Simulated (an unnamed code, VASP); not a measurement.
# Cross-check of SrMn2As2 between VASP and the unnamed code

Wanted: the spread between two codes on one cell, functional and k mesh. The cell is taken from a series of VASP runs on this material, whose earlier steps may have relaxed, scaled or displaced it; both programs get it as it stands.

Main program and level: unnamed code; plane waves, with VASP 6.6.1 beside it; relaxation of cell and atoms at PBEsol.

## Step 1: The structure

Symmetry: P-3m1, No. 164, trigonal system. Conventional cell: a = 4.076 Å, b = 4.076 Å, c = 7.351 Å, α = 90.00°, β = 90.00°, γ = 120.00°. Nearest to Sr lie 6 As at 3.14 Å. Nearest to As lie 4 Mn at 2.43 to 2.48 Å and 3 Sr at 3.14 Å. Nearest to Mn lie 4 As at 2.43 to 2.48 Å. Farther neighbours are not listed.

As a file:

```cif
data_structure
_symmetry_space_group_name_H-M 'P-3m1'
_symmetry_Int_Tables_number 164
_cell_length_a 4.0763
_cell_length_b 4.0763
_cell_length_c 7.3515
_cell_angle_alpha 90.000
_cell_angle_beta 90.000
_cell_angle_gamma 120.000
_cell_volume 105.79
loop_
_atom_site_label
_atom_site_type_symbol
_atom_site_symmetry_multiplicity
_atom_site_Wyckoff_symbol
_atom_site_fract_x
_atom_site_fract_y
_atom_site_fract_z
_atom_site_occupancy
Sr1 Sr 1 a 0.00000 0.00000 0.00000 1
As1 As 2 d 0.33333 0.66667 0.28204 1
Mn1 Mn 2 d 0.33333 0.66667 0.61232 1
```

## Step 2: VASP: relaxation of cell and atoms, PBEsol

The relaxed volume is the usual yardstick between codes: its relative difference is about their pressure difference at one cell divided by the bulk modulus.

Lines of VASP's logs that name or quote its potential files are left out.

Contents of INCAR:

```
SYSTEM = SrMn2As2
PREC = Accurate
ENCUT = 450
EDIFF = 1E-06
NELM = 100
ISMEAR = 1
SIGMA = 0.1
LREAL = .FALSE.
ALGO = Normal
GGA = PS
NBANDS = 31
ISPIN = 2
MAGMOM = 0 0 0 4 -4
LMAXMIX = 4
LORBIT = 11
LWAVE = .FALSE.
LCHARG = .FALSE.
KPAR = 4
IBRION = 2
NSW = 50
ISIF = 3
EDIFFG = -0.01
```

Contents of POSCAR:

```
SrMn2As2
1.0
    4.0763099881      0.0000000000      0.0000000000
   -2.0381549941      3.5301880034      0.0000000000
    0.0000000000      0.0000000000      7.3514670000
Sr As Mn
1 2 2
Direct
    0.0000000000      0.0000000000      0.0000000000
    0.3333333333      0.6666666667      0.2820430000
    0.6666666667      0.3333333333      0.7179570000
    0.3333333333      0.6666666667      0.6123170000
    0.6666666667      0.3333333333      0.3876830000
```

Contents of KPOINTS:

```
Automatic mesh
0
Gamma
8 8 4
0 0 0
```

The projector-augmented-wave data sets are Sr_sv, As and Mn_pv (PBE family, release 64).

Started as:

```sh
$ mpirun -np 4 vasp_std
```

Numbers of over 12 decimals in the logs are rounded to 6 here.

The program printed:

```text
[banner, memory and clock lines left out]
running    4 mpi-ranks, on    1 nodes
 distrk:  each k-point on    1 cores,    4 groups
 distr:  one band on    1 cores,    1 groups

 POSCAR found type information on POSCAR SrAsMn
 POSCAR found :  3 types and       5 ions
|                                                                             |
|               ----> ADVICE to this user running VASP <----                  |
|                                                                             |
|     You enforced a specific xc type in the INCAR file but a different       |
|     [... a line on the potential file left out ...]
|     I HOPE YOU KNOW WHAT YOU ARE DOING!                                     |
|                                                                             |

 LDA part: xc-table for (Slater+PW92), standard interpolation
 POSCAR, INCAR and KPOINTS ok, starting setup
 FFT: planning ... GRIDC
 FFT: planning ... GRID_SOFT
 FFT: planning ... GRID
 WAVECAR not read
 entering main loop
       N       E                     dE             d eps       ncg     rms          rms(c)
DAV:   1     0.409210476990E+03    0.40921E+03   -0.22709E+04  4748   0.138E+03
DAV:   2    -0.733994575522E+01   -0.41655E+03   -0.39995E+03  4403   0.393E+02
DAV:   3    -0.365709761944E+02   -0.29231E+02   -0.28359E+02  5571   0.105E+02
DAV:   4    -0.376535416752E+02   -0.10826E+01   -0.10776E+01  6722   0.172E+01
DAV:   5    -0.376823073520E+02   -0.28766E-01   -0.28749E-01  5719   0.245E+00    0.294E+01
DAV:   6    -0.403611259196E+02   -0.26788E+01   -0.71427E+01  5857   0.652E+01    0.312E+01
DAV:   7    -0.339441662537E+02    0.64170E+01   -0.44362E+01  5401   0.588E+01    0.135E+01
DAV:   8    -0.341067742516E+02   -0.16261E+00   -0.38095E+00  5143   0.105E+01    0.806E+00
DAV:   9    -0.339214306173E+02    0.18534E+00   -0.11829E+00  5863   0.881E+00    0.245E+00
DAV:  10    -0.339386942058E+02   -0.17264E-01   -0.19886E-01  6166   0.236E+00    0.904E-01
DAV:  11    -0.339443201595E+02   -0.56260E-02   -0.19481E-02  5343   0.106E+00    0.360E-01
DAV:  12    -0.339456954626E+02   -0.13753E-02   -0.47173E-03  5777   0.417E-01    0.190E-01
DAV:  13    -0.339456639999E+02    0.31463E-04   -0.77760E-04  5822   0.258E-01    0.734E-02
DAV:  14    -0.339456757239E+02   -0.11724E-04   -0.46195E-04  5842   0.135E-01    0.398E-02
DAV:  15    -0.339456797525E+02   -0.40286E-05   -0.33201E-05  4814   0.366E-02    0.211E-02
DAV:  16    -0.339456788131E+02    0.93948E-06   -0.79601E-06  5571   0.246E-02
   1 F= -.33945679E+02 E0= -.33944682E+02  d E =-.339457E+02  mag=     0.0000
[...]
2 F= -.33976667E+02 E0= -.33976277E+02  d E =-.309884E-01  mag=     0.0000
[...]
3 F= -.33976762E+02 E0= -.33976328E+02  d E =-.310831E-01  mag=     0.0000
[...]
4 F= -.33982227E+02 E0= -.33982169E+02  d E =-.546490E-02  mag=     0.0000
[...]
5 F= -.33983904E+02 E0= -.33984221E+02  d E =-.714248E-02  mag=     0.0000
 curvature:  -1.07 expect dE=-0.220E-02 dE for cont linesearch -0.814E-05
 trial: gam= 0.31691 g(F)=  0.299E-03 g(S)=  0.177E-02 ort =-0.254E-03 (trialstep = 0.119E+01)
 search vector abs. value=  0.275E-02
 bond charge predicted
       N       E                     dE             d eps       ncg     rms          rms(c)
DAV:   1    -0.340227839547E+02   -0.38880E-01   -0.51704E-01  4778   0.729E+00    0.195E+00
DAV:   2    -0.340263175221E+02   -0.35336E-02   -0.46800E-01  5224   0.724E+00    0.237E+00
DAV:   3    -0.339855918345E+02    0.40726E-01   -0.11469E-01  5192   0.389E+00    0.311E-01
DAV:   4    -0.339856074530E+02   -0.15618E-04   -0.11376E-02  6632   0.513E-01    0.274E-01
DAV:   5    -0.339851018421E+02    0.50561E-03   -0.22106E-03  6530   0.411E-01    0.189E-01
DAV:   6    -0.339851329735E+02   -0.31131E-04   -0.17721E-04  6812   0.736E-02    0.139E-01
DAV:   7    -0.339851203350E+02    0.12639E-04   -0.15732E-04  7226   0.847E-02    0.216E-02
DAV:   8    -0.339851218517E+02   -0.15167E-05   -0.16771E-05  5376   0.244E-02    0.105E-02
DAV:   9    -0.339851219284E+02   -0.76690E-07   -0.70034E-07  3192   0.533E-03
   6 F= -.33985122E+02 E0= -.33985367E+02  d E =-.121752E-02  mag=     0.0000
 trial-energy change:   -0.001218  1 .order   -0.001247   -0.002363   -0.000131
 step:   1.2664(harm=  1.2600)  dis= 0.00813  next Energy=   -33.985126 (dE=-0.122E-02)
 reached required accuracy - stopping structural energy minimisation
```

OUTCAR, selected parts (step 2):

```text
ion  position               nearest neighbor table
   1  0.000  0.000  0.000-   2 3.14   3 3.14   3 3.14   2 3.14   3 3.14   2 3.14   4 3.70   5 3.70
                             5 3.70   4 3.70   4 3.70   5 3.70
   2  0.333  0.667  0.282-   4 2.43   5 2.48   5 2.48   5 2.48   1 3.14   1 3.14   1 3.14
   3  0.667  0.333  0.718-   5 2.43   4 2.48   4 2.48   4 2.48   1 3.14   1 3.14   1 3.14
   4  0.333  0.667  0.612-   2 2.43   3 2.48   3 2.48   3 2.48   5 2.88   5 2.88   5 2.88   1 3.70
                             1 3.70   1 3.70
   5  0.667  0.333  0.388-   3 2.43   2 2.48   2 2.48   2 2.48   4 2.88   4 2.88   4 2.88   1 3.70
                             1 3.70   1 3.70

  LATTYP: Found a hexagonal cell.
 ALAT       =     4.0763099881
 C/A-ratio  =     1.8034612239

 Subroutine GETGRP returns: Found 12 space group operations
 (whereof 12 operations were pure point group operations)

The static configuration has the point symmetry D_3d.

 Found     35 irreducible k-points:

   k-points           NKPTS =     35   k-points in BZ     NKDIM =     35   number of bands    NBANDS=     31

   dimension x,y,z NGX =    28 NGY =   28 NGZ =   54
   dimension x,y,z NGXF=    56 NGYF=   56 NGZF=  108

   ENCUT  =  450.0 eV  33.07 Ry    5.75 a.u.   7.05  7.05 12.72*2*pi/ulx,y,z

   NELECT =      46.0000    total number of electrons

 k-points in reciprocal lattice and weights: Automatic mesh
   0.00000000  0.00000000  0.00000000       0.004
   0.12500000  0.00000000  0.00000000       0.023
   0.25000000  0.00000000  0.00000000       0.023
   0.37500000  0.00000000  0.00000000       0.023
   0.50000000  0.00000000  0.00000000       0.012
   0.12500000  0.12500000  0.00000000       0.023
   0.25000000  0.12500000  0.00000000       0.047
   0.37500000  0.12500000  0.00000000       0.047
   0.25000000  0.25000000  0.00000000       0.023
[...]
0.25000000  0.25000000  0.50000000       0.023
   0.37500000  0.25000000  0.50000000       0.023

 average (electrostatic) potential at core
       1 -35.8934       2 -48.9719       3 -48.9719       4 -69.6106       5 -69.6106

 E-fermi :   5.0301

 spin component 1
 k-point     1 :       0.0000    0.0000    0.0000
  band No.  band energies     occupation
    ...
     17       1.9397      1.00000
     18       1.9397      1.00000
     19       3.2262      1.00000
     20       3.2262      1.00000
     21       4.3979      1.00000
     22       5.2318     -0.00755
     23       5.2318     -0.00755
     24       6.0773     -0.00000
     25       6.0773     -0.00000
     26       6.5373     -0.00000
    ...

 k-point     2 :       0.1250    0.0000    0.0000
  band No.  band energies     occupation
    ...
     19       3.0281      1.00000
     20       3.2127      1.00000
     21       4.3409      1.00000
     22       4.7077      1.00003
     23       5.0048      0.70629
     24       5.5472     -0.00000
     25       6.0901     -0.00000
     26       6.7209     -0.00000
     27       7.0272     -0.00000
     28       7.4626      0.00000
    ...

 k-point     3 :       0.2500    0.0000    0.0000
  band No.  band energies     occupation
    ...
     19       2.7350      1.00000
     20       3.1803      1.00000
     21       3.7559      1.00000
     22       4.2159      1.00000
     23       4.4945      1.00000
     24       5.1286     -0.02354
     25       6.1090     -0.00000
     26       6.2597     -0.00000
     27       6.8059     -0.00000
     28       7.0822      0.00000
    ...

 k-point     4 :       0.3750    0.0000    0.0000
  band No.  band energies     occupation
    ...
     20       3.1468      1.00000
     21       3.2061      1.00000
     22       3.8373      1.00000
     23       4.0069      1.00000
     24       4.9441      1.00378
     25       5.9871     -0.00000
     26       6.0560     -0.00000
     27       6.1675     -0.00000
     28       6.8486     -0.00000
     29       7.9820      0.00000
    ...

 k-point     5 :       0.5000    0.0000    0.0000
  band No.  band energies     occupation
    ...
     20       2.9068      1.00000
     21       3.1313      1.00000
     22       3.6145      1.00000
     23       3.7956      1.00000
     24       4.9269      1.02808
     25       5.8294     -0.00000
     26       5.9834     -0.00000
     27       6.0059     -0.00000
     28       6.7896     -0.00000
     29       7.9766      0.00000
    ...

 k-point     6 :       0.1250    0.1250    0.0000
  band No.  band energies     occupation
    ...
     19       2.8273      1.00000
     20       3.1285      1.00000
     21       4.0514      1.00000
     22       4.1691      1.00000
     23       4.6170      1.00000
     24       5.2833     -0.00100
     25       6.0793     -0.00000
     26       6.4025     -0.00000
     27       6.8626     -0.00000
     28       7.2954      0.00000
    ...

  Total       -0.0427824     -0.0427824     -0.0052857      0.0000000      0.0000000      0.0000000
  in kB       -0.6488046     -0.6488046     -0.0801588      0.0000000      0.0000000      0.0000000
  external PRESSURE =      -0.4592560 kB  Pullay stress =       0.0000000 kB

  energy-cutoff  :      450.00
  volume of cell :      105.65
      direct lattice vectors                 reciprocal lattice vectors
     4.123888021 -0.000000000 -0.000000000     0.242489611  0.140001442  0.000000000
    -2.061944011  3.571391789  0.000000000     0.000000000  0.280002884  0.000000000
     0.000000000 -0.000000000  7.173266280     0.000000000  0.000000000  0.139406508

 POSITION                                       TOTAL-FORCE (eV/Angst)
 -----------------------------------------------------------------------------------
     -2.06194      3.57139      0.00000         0.000000      0.000000      0.000000
     -0.00000      2.38093      1.99206         0.000000     -0.000000      0.001774
      2.06194      1.19046      5.18120        -0.000000      0.000000     -0.001774
     -0.00000      2.38093      4.37641        -0.000000      0.000000     -0.005280
      2.06194      1.19046      2.79686         0.000000     -0.000000      0.005280
 -----------------------------------------------------------------------------------
    total drift:                                0.000000     -0.000000      0.000000

  FREE ENERGIE OF THE ION-ELECTRON SYSTEM (eV)
  ---------------------------------------------------
  free  energy   TOTEN  =       -33.9851219284 eV

  energy  without entropy=      -33.9858580552  energy(sigma->0) =      -33.98536730

 reached required accuracy - stopping structural energy minimisation

 total charge
# of ion       s       p       d       tot
------------------------------------------
    1        2.014   5.752   0.254   8.020
    2        1.203   1.644   0.039   2.886
    3        1.203   1.644   0.039   2.886
    4        0.295   6.262   5.027  11.584
    5        0.295   6.262   5.027  11.584
--------------------------------------------------
tot          5.009  21.564  10.386  36.959

 magnetization (x)
# of ion       s       p       d       tot
------------------------------------------
    1        0.000   0.000   0.000   0.000
    2       -0.001   0.022  -0.008   0.013
    3        0.001  -0.022   0.008  -0.013
    4        0.040   0.054   3.358   3.452
    5       -0.040  -0.054  -3.358  -3.452
--------------------------------------------------
tot          0.000   0.000   0.000   0.000

[... 1 further part left out ...]
```

CONTCAR:

```
SrMn2As2
   1.00000000000000
     4.1238880210702886   -0.0000000000006750   -0.0000000000000000
    -2.0619440105863132    3.5713917886148820    0.0000000000000000
     0.0000000000000000   -0.0000000000000000    7.1732662801791047
  Sr              As              Mn
     1     2     2
Direct
     0.0000000000000000    1.0000000000000000    0.0000000000000000
     0.3333333332999970    0.6666666667000030    0.2777064669317433
     0.6666666667000030    0.3333333332999970    0.7222935330682567
     0.3333333332999970    0.6666666667000030    0.6101000153368458
     0.6666666667000030    0.3333333332999970    0.3898999846631542
```

The magnetic state follows from one typed start and may not be the lowest. The k-mesh is coarse for a metal. LASPH is off, so gradient terms of the non-spherical density inside the spheres are left out; for open d or f shells this can shift gaps and moments. The PAW data sets were made with PBE, which is usual practice but a small mismatch for other functionals. The run keeps the 12 symmetry operations of its start, so it cannot find a distortion of lower symmetry.

[end of part 1 of 2]

[Lines on the potential files, build, host, timing and source positions are cut from VASP's logs without a mark.]

[Logs are printed without paths, hosts, clocks, repeated set-up lines and the standing remarks that a program may print on its own settings, such as how far it seeks lower states.]

[Hosts, paths, dates, database ids (printed as entryN), source tags and the programs' standing remarks are cut or masked in the printed files.]
